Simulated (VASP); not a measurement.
# NbB2 (P6/mmm) in VASP: notebook, part 2 of 2

VASP 6.6.1.

**3. Relaxation of shape and atoms at fixed volume, PBEsol (volume scaled by 0.94)**

Contents of INCAR:

```
SYSTEM = NbB2
ALGO = Normal
EDIFF = 1E-6
EDIFFG = -0.01
ENCUT = 600
GGA = PS
IBRION = 2
ISIF = 4
ISMEAR = 0
LASPH = .True.
LCHARG = .False.
LREAL = .False.
LWAVE = .False.
NELM = 100
NSW = 50
PREC = Accurate
SIGMA = 0.1
```

Contents of KPOINTS:

```
k-points
0
Gamma
  18 18 12
  0 0 0
```

Contents of POSCAR:

```
NbB2
1.0
    3.0360871752      0.0000000000      0.0000000000
   -1.5180435876      2.6293286219      0.0000000000
    0.0000000000      0.0000000000      3.2138003229
Nb B
1 2
Direct
    0.0000000000      0.0000000000      0.0000000000
    0.3333333333      0.6666666667      0.5000000000
    0.6666666667      0.3333333333      0.5000000000
```

Potentials or basis: VASP PAW PBE potentials, release 64 (Nb_sv, B).

Launch:

```
$ cat potpaw_PBE.64/Nb_sv/POTCAR potpaw_PBE.64/B/POTCAR > POTCAR
$ mpirun -np 1 vasp_std > vasp.out
```

OUTCAR:

```text
SYSTEM = NbB2
   EDIFF = 1E-6
   EDIFFG = -0.01
   ENCUT = 600
   GGA = PS
   IBRION = 2
   ISIF = 4
   ISMEAR = 0
   LASPH = .True.
   LREAL = .False.
   NELM = 100
   NSW = 50
   PREC = Accurate

 ion  position               nearest neighbor table
   1  0.000  0.000  0.000-   2 2.38   3 2.38   2 2.38   3 2.38   3 2.38   3 2.38   2 2.38   2 2.38
                             3 2.38   3 2.38   2 2.38   2 2.38
   2  0.333  0.667  0.500-   3 1.75   3 1.75   3 1.75   1 2.38   1 2.38   1 2.38   1 2.38   1 2.38
                             1 2.38
   3  0.667  0.333  0.500-   2 1.75   2 1.75   2 1.75   1 2.38   1 2.38   1 2.38   1 2.38   1 2.38
                             1 2.38

  LATTYP: Found a hexagonal cell.
 ALAT       =     3.0360871752
 C/A-ratio  =     1.0585336117

  Lattice vectors:

 A1 = (   3.0360871752,   0.0000000000,   0.0000000000)
 A2 = (  -1.5180435876,   2.6293286219,   0.0000000000)
 A3 = (   0.0000000000,   0.0000000000,   3.2138003229)

Analysis of symmetry for initial positions (statically):
=====================================================================
 Subroutine PRICEL returns:
 Original cell was already a primitive cell.

 Routine SETGRP: Setting up the symmetry group for a
 hexagonal supercell.

 Subroutine GETGRP returns: Found 24 space group operations
 (whereof 24 operations were pure point group operations)
 out of a pool of 24 trial point group operations.

The static configuration has the point symmetry D_6h.

Analysis of symmetry for dynamics (positions and initial velocities):
=====================================================================
 Subroutine PRICEL returns:
 Original cell was already a primitive cell.

 Routine SETGRP: Setting up the symmetry group for a
 hexagonal supercell.

 Subroutine GETGRP returns: Found 24 space group operations
 (whereof 24 operations were pure point group operations)
 out of a pool of 24 trial point group operations.

[... 183 lines left out ...]

  energy  without entropy=      -27.3034213113  energy(sigma->0) =      -27.30570421

--------------------------------------- Ionic step        2  -------------------------------------------

 number of electron      19.0000000 magnetization

 Free energy of the ion-electron system (eV)
  ---------------------------------------------------
  ext. energy  EPLUGINS =         0.00000000
  ---------------------------------------------------
  free energy    TOTEN  =       -27.30819213 eV

  energy without entropy =      -27.30365426  energy(sigma->0) =      -27.30592320

 E-fermi :  13.5533     XC(G=0): -13.5487

 val. band max:       13.5471946783   @ k =   0.2222   0.0000   0.2500
 cond. band min:      13.5622006789   @ k =   0.1667   0.1111   0.4167
 fundamental gap:      0.0150060006
 Fermi energy:        13.5533481718

 k-point     1 :       0.0000    0.0000    0.0000
  band No.  band energies     occupation
      1     -42.0406      2.00000
      2     -18.2724      2.00000
      3     -17.7602      2.00000
      4     -17.7602      2.00000
      5      -1.2280      2.00000
      6       8.7828      2.00000
      7       8.7828      2.00000
      8       8.8601      2.00000
      9      10.4113      2.00000
     10      14.9457      0.00000
     11      14.9457      0.00000
     12      17.0698      0.00000
     13      17.0698      0.00000
[... 354 lines left out ...]
  band No.  band energies     occupation
      1     -41.9225      2.00000
      2     -18.6407      2.00000
      3     -18.1060      2.00000
      4     -18.0422      2.00000
      5       2.3352      2.00000
      6       4.0586      2.00000
      7       7.4447      2.00000
      8       8.2141      2.00000
      9      10.3199      2.00000
     10      12.4787      2.00000
     11      15.1639      0.00000
     12      16.7738      0.00000
     13      17.2268      0.00000

 [... further k-points ...]

------------------------ aborting loop because EDIFF is reached ----------------------------------------

  FORCE on cell =-STRESS in cart. coord.  units (eV):
  Direction    XX          YY          ZZ          XY          YZ          ZX
  --------------------------------------------------------------------------------------
  -------------------------------------------------------------------------------------
  Total        3.3495338      3.3495338      3.3302051      0.0000000      0.0000000      0.0000000
  in kB      209.1784566    209.1784567    207.9713751      0.0000000      0.0000000      0.0000000
  external PRESSURE =     208.7760961 kB  Pullay stress =       0.0000000 kB

 VOLUME and BASIS-vectors are now :
 -----------------------------------------------------------------------------
  energy-cutoff  :      600.00
  volume of cell :       25.66
      direct lattice vectors                 reciprocal lattice vectors
     3.039166858  0.000000000  0.000000000     0.329037544  0.189969915 -0.000000000
    -1.519583429  2.631995705 -0.000000000     0.000000000  0.379939830 -0.000000000
     0.000000000  0.000000000  3.207290335    -0.000000000  0.000000000  0.311789672

 POSITION                                       TOTAL-FORCE (eV/Angst)
 -----------------------------------------------------------------------------------
      1.51958      2.63200      3.20729         0.000000      0.000000      0.000000
     -0.00000      1.75466      1.60365         0.000000     -0.000000      0.000000
      1.51958      0.87733      1.60365        -0.000000     -0.000000     -0.000000
 -----------------------------------------------------------------------------------
    total drift:                                0.000000      0.000000     -0.000000

  FREE ENERGIE OF THE ION-ELECTRON SYSTEM (eV)
  ---------------------------------------------------
  free  energy   TOTEN  =       -27.3081921334 eV

  energy  without entropy=      -27.3036542641  energy(sigma->0) =      -27.30592320

 reached required accuracy - stopping structural energy minimisation
```

CONTCAR:

```text
NbB2
   1.00000000000000
     3.0391668577391298    0.0000000000000000    0.0000000000000000
    -1.5195834288695649    2.6319957052225358   -0.0000000000000000
     0.0000000000000000    0.0000000000000000    3.2072903348002484
  Nb              B
     1     2
Direct
     1.0000000000000000    1.0000000000000000    1.0000000000000000
     0.3333333332999970    0.6666666667000030    0.5000000000000000
     0.6666666667000030    0.3333333332999970    0.5000000000000000

  0.00000000E+00  0.00000000E+00  0.00000000E+00
  0.00000000E+00  0.00000000E+00  0.00000000E+00
  0.00000000E+00  0.00000000E+00  0.00000000E+00
```

It took 89 s on 1 thread of Intel Xeon Platinum 8488C (Sapphire Rapids), shared host; peak memory 0.24 GiB.

What came out:

```yaml
Free_energy: -27.3082 eV
Energy_gained_by_relaxing: 0.1 meV/atom
Ionic_steps: 2
Pressure_after_relaxing: 20.9 GPa
```

Stress tensor (GPa, compression positive):
```
20.92  0.00  0.00
 0.00 20.92  0.00
 0.00  0.00 20.80
```

The path:
```csv
step,energy change (eV),largest force (eV/Å),pressure (GPa),volume (Å³)
1,0.0000,0.0000,20.94,25.66
2,-0.0002,0.0000,20.88,25.66
```

Final structure:
```xyz
3
Lattice="3.0392 0.0000 0.0000 -1.5196 2.6320 0.0000 0.0000 0.0000 3.2073" Properties=species:S:1:pos:R:3 pbc="T T T"
Nb    1.5196    2.6320    3.2073
B     0.0000    1.7547    1.6036
B     1.5196    0.8773    1.6036
```

Caveat: the cell differs from its parent crystal (volume scaled by 0.94); the PAW data sets were made with another functional, which shifts forces and pressure a little.
